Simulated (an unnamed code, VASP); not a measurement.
**Cross-check of ZrO2 between VASP and the unnamed code**

Aim: how closely do two programs agree when they are given the same cell, functional and k mesh? The cell is a member of a volume series, scaled by 0.92 from a relaxed one, so a pressure remains.

Main program and level: unnamed code; plane waves, with VASP 6.6.1 beside it; zone-centre phonons at LDA.

## (1) Set-up

Symmetry: P4_2/nmc, No. 137, tetragonal system. Conventional cell: a = 3.477 Å, b = 3.477 Å, c = 4.932 Å, α = 90.00°, β = 90.00°, γ = 90.00°. Nearest to Zr lie 8 O at 2.08 to 2.19 Å. Nearest to O lie 4 Zr at 2.08 to 2.19 Å. Farther neighbours and most contacts between anions are not listed.

## (2) the unnamed code: zone-centre phonons, LDA, volume scaled by 0.92

The unnamed code runs on its default PAW (the set named soft_2) files.

Second derivatives magnify differences that forces hide, and they need a tight electronic threshold.

The input, input.yaml:

```yaml
crystal:
  lattice:
    - [3.4771988482, 0.0, 0.0]
    - [0.0, 3.4771988482, 0.0]
    - [0.0, 0.0, 4.9316185799]
  atoms:
    - { symbol: Zr, position: [0.0, 0.0, 0.0] }
    - { symbol: Zr, position: [0.5, 0.5, 0.5] }
    - { symbol: O, position: [0.0, 0.5, 0.2307589389] }
    - { symbol: O, position: [0.0, 0.5, 0.7307589389] }
    - { symbol: O, position: [0.5, 0.0, 0.2692410611] }
    - { symbol: O, position: [0.5, 0.0, 0.7692410611] }
hamiltonian:
  xc: lda
  pseudopotentials: { kind: paw }
kpoints:
  mp_grid: { grid: [6, 6, 4] }
scf:
  occupations: { method: gaussian, width: 0.03 }
phonons:
  method: dfpt
  qpoints: [[0, 0, 0]]
```

On the command line:

```console
$ dft run input.yaml --threads 4 --pin off --max-ram 9216MiB --backend cpu --events-out ev --progress --plain --runs-dir out
```

Numbers of over 12 decimals in the logs are rounded to 6 here.

The log of the run:

```text
zone centre: on kpoints.mp_grid the ground state, and the responses unless they are solved on pairs of k-points, stand on 48 of the mesh's 144 k-points, reduced under 4 symmetry operations, with k and −k counted as one. Each operation leaves every solved displacement unchanged or reverses it
Engine: dft, x86_64-unknown-linux-gnu
Pseudopotentials: kind: paw
Pseudopotential: Zr, paw, valence charge 12, recommended cutoff 420 eV (normal), Zr.paw
Pseudopotential: O, paw, valence charge 6, recommended cutoff 420 eV (normal), O.paw
Functional definition: SPW92
  exchange = slater_x
  correlation = pw_c
Crystal: 6 atoms, lattice volume = 59.628 Å³
Basis set: ecut = 420 eV, 1149 PW (Γ), exchange–correlation on 48×48×72 points (8 copies of the dense FFT grid, shifted against one another)
Bands: 30, of which v1, the nominal top of the filled ones, is band 24 counted from 1 (23 counted from 0)
Symmetry: 16 space group operations
k-points: 48 of 144 (irreducible under 4 space group operations, time reversal used)
Non-local potential: Zr, projectors of the file, l = 0: 3, l = 1: 2, l = 2: 2, l = 3: 2
Non-local potential: O, projectors of the file, l = 0: 2, l = 1: 2, l = 2: 1
PAW form: soft (Blöchl's): semilocal exchange-correlation on the pseudo side does not see the compensation charge
PAW frozen core: Zr, regenerated for the run's functional, and the local potential with it (the file was generated under x = pbe(κ = 0.804, μ = 0.219515), c = pbe(β = 0.066725))
PAW frozen core: O, regenerated for the run's functional, and the local potential with it (the file was generated under x = pbe(κ = 0.804, μ = 0.219515), c = pbe(β = 0.066725))
PAW one-centre angular grid: Zr, 590 points (default); XC on 64 Gauss nodes
PAW one-centre angular grid: O, 110 points (default); XC on 64 Gauss nodes
Initial density: superposition of atomic densities (neutral atoms: chi_scale 0, normalization atom), corrected by the library's trained network
Initial wavefunctions: pseudopotential atomic-orbital guess
Functional: x = slater, c = lda
SCF iter   1: F=—  HF=-10386.926793 eV  |F-HF|=—  |Δ(HF+E_count)|=         —  Δρ=1.75e-2  dr2=1.50e-1  ethr=1.77e-3  ⟨swp⟩=5.8  Hψ=5971  notcnv=0
preconditioner: auto → Resta (q_TF=auto, 2.631 Å⁻¹)  ε∞=4.5  [insulator: Δε(μ)=3.503 eV  Ē_g=17.088 eV  σ=0.030 eV  W_gap=1.00  n_scr=20 (ndim 8)  ℏωp=31.9 eV  f_vac=0.015  D(μ)=0.00/eV (n_scr^D=0)  ε∞_Penn≈4.5]
SCF iter   2: F=—  HF=-10386.889345 eV  |F-HF|=—  |Δ(HF+E_count)|=   3.74e-2  Δρ=4.78e-3  dr2=4.96e-3  ethr=3.13e-4  ⟨swp⟩=2.0  Hψ=2513  notcnv=0  defer=96
SCF iter   3: F=—  HF=-10386.888136 eV  |F-HF|=—  |Δ(HF+E_count)|=   1.21e-3  Δρ=2.39e-3  dr2=1.61e-3  ethr=1.03e-5  ⟨swp⟩=2.0  Hψ=2165  notcnv=0  defer=96
SCF iter   4: F=—  HF=-10386.887732 eV  |F-HF|=—  |Δ(HF+E_count)|=   4.04e-4  Δρ=5.67e-4  dr2=1.17e-4  ethr=3.36e-6  ⟨swp⟩=1.6  Hψ=1902  notcnv=0  defer=96
SCF iter   5: F=—  HF=-10386.887703 eV  |F-HF|=—  |Δ(HF+E_count)|=   2.91e-5  Δρ=7.00e-5  dr2=2.56e-6  ethr=2.43e-7  ⟨swp⟩=2.3  Hψ=2226  notcnv=0  defer=96
SCF iter   6: F=—  HF=-10386.887702 eV  |F-HF|=—  |Δ(HF+E_count)|=   1.31e-6  Δρ=4.83e-6  dr2=1.17e-8  ethr=5.34e-9  ⟨swp⟩=2.2  Hψ=2387  notcnv=0  defer=96
SCF iter   7: F=—  HF=-10386.887702 eV  |F-HF|=—  |Δ(HF+E_count)|=   4.18e-9  Δρ=5.27e-7  dr2=1.07e-10  ethr=2.43e-11  ⟨swp⟩=2.4  Hψ=2086  notcnv=0  defer=96
SCF iter   8: F=-10386.887702 eV  HF=-10386.887702 eV  |F-HF|=5.46e-12  |Δ(HF+E_count)|=  7.64e-11  Δρ=7.18e-8  dr2=1.66e-12  ethr=1.00e-12  ⟨swp⟩=10.1  Hψ=7528  notcnv=0
SCF 1 converged in 8 iterations: F = -10386.887702 eV  dr2 = 1.66e-12
  greatest PAW one-centre occupation: 0.997 electrons in one spin orbital (limit 2), on the Zr atom at site 1 (counted from 0), in its partial waves of l = 0
DFPT response loops at Γ: preconditioner auto → none (the input reference at scf.mixing.eps_inf says where Resta's filter doesn't serve); β = 0.50; Broyden in place of MSR1
SCF converged after 8 iterations
Free energy (F): -10386.887702 eV
Harris-Foulkes:  -10386.887702 eV  (|F-HF|=5.46e-12)
Internal energy: -10386.887702 eV  (E = F + TS)
E sigma→0 (E₀):  -10386.887702 eV
Fermi energy:    15.169090 eV
--- Per-component energies (eV) ---
  E_band       = -55.038507
  E_kinetic    = 1390.608824
  E_local      = -2135.442051  (includes V_loc(G=0)·N_el)
  E_nonlocal   = 359.374509
  E_hartree    = 705.431765
  E_xc         = -621.263357
  E_vxc        = -767.588459  (∫ρ·V_xc dr)
  E_paw        = -6286.295080  (= ΣΔE_a)
  E_vpaw       = -312.864962  (= ΣTr[D̂ρ^β])
  E_aug_tail   = 0.010084  (compensation charges beyond the density's cutoff)
  E_ewald      = -3800.440885
  E_core_change = 1.128488  (= ΣΔE_core)
  E_smearing   = -0.000000  (= −TS)
  E_closure    = -0.000000  (closes the sum)
  Σ components = -10386.887702   (vs F -10386.887702, Δ=0.00e0)
--- Band table (eV; the first three rows and the last of 48) ---
  k-point 0: bands = [... 20 lower, 12.8757, 12.8757, 12.8950, 13.2115, 17.0301, 17.3232, 17.5574, 18.7064, ... 2 higher]
  k-point 1: bands = [... 20 lower, 12.3590, 12.3590, 12.9353, 12.9353, 17.2320, 17.8125, 17.8174, 18.4036, ... 2 higher]
  k-point 2: bands = [... 20 lower, 12.8156, 12.8156, 12.9522, 12.9522, 17.7696, 17.7696, 18.1602, 18.1602, ... 2 higher]
  k-point 47: bands = [... 20 lower, 11.8623, 11.8623, 13.1818, 13.1818, 18.4182, 18.4182, 18.5291, 18.5291, ... 2 higher]
--- Phonons (Γ-DFPT): 5 representative perturbations + reference, on 48 of 144 k-points (Σ response iterations 15) ---
  k mesh reduced under 4 symmetry operations, with k and −k counted as one. Each operation leaves every solved displacement unchanged or reverses it
  ASR residual: 2.518e-5 → 0.000e0 eV/Å²; symmetrization residual: 4.508e-7 eV/Å²
  ASR residual per site (eV/Å²): 2.52e-5 2.52e-5 1.13e-5 1.13e-5 1.13e-5 1.13e-5
  Γ frequencies (cm⁻¹): 0.00 0.00 0.00 147.61 170.32 170.32 281.87 281.87 354.18 380.82 435.94 435.94 576.39 576.39 645.99 677.77 677.77 742.69
  non-analytic LO–TO correction: not included (Born effective charges unavailable; polar crystals: no LO–TO splitting at Γ)
--- Phonons (arbitrary-q DFPT): 1 explicit q-point ---
  q = [0, 0, 0] (of the zone-centre solve; hermiticity 2.96e-8, symmetrization 7.46e-15): -0.00 0.00 0.00 147.61 170.32 170.32 281.87 281.87 354.18 380.82 435.94 435.94 576.39 576.39 645.99 677.77 677.77 742.69
  sum rule: each row above includes the acoustic sum rule's correction from the zone centre's row sums; it moved no ω² by more than (0.44 cm⁻¹)²
```

Elapsed: 11 s, on 4 threads of Intel Xeon at 2.60GHz (Ice Lake), shared host; peak memory 0.68 GiB; 38 s of CPU time.

(Continued in part 2 of 3.)

[Lines on the potential files, build, host, timing and source positions are cut from VASP's logs without a mark.]

[Logs are printed without paths, hosts, clocks, repeated set-up lines and the standing remarks that a program may print on its own settings, such as how far it seeks lower states.]

[Hosts, paths, dates, database ids (printed as entryN), source tags and the programs' standing remarks are cut or masked in the printed files.]
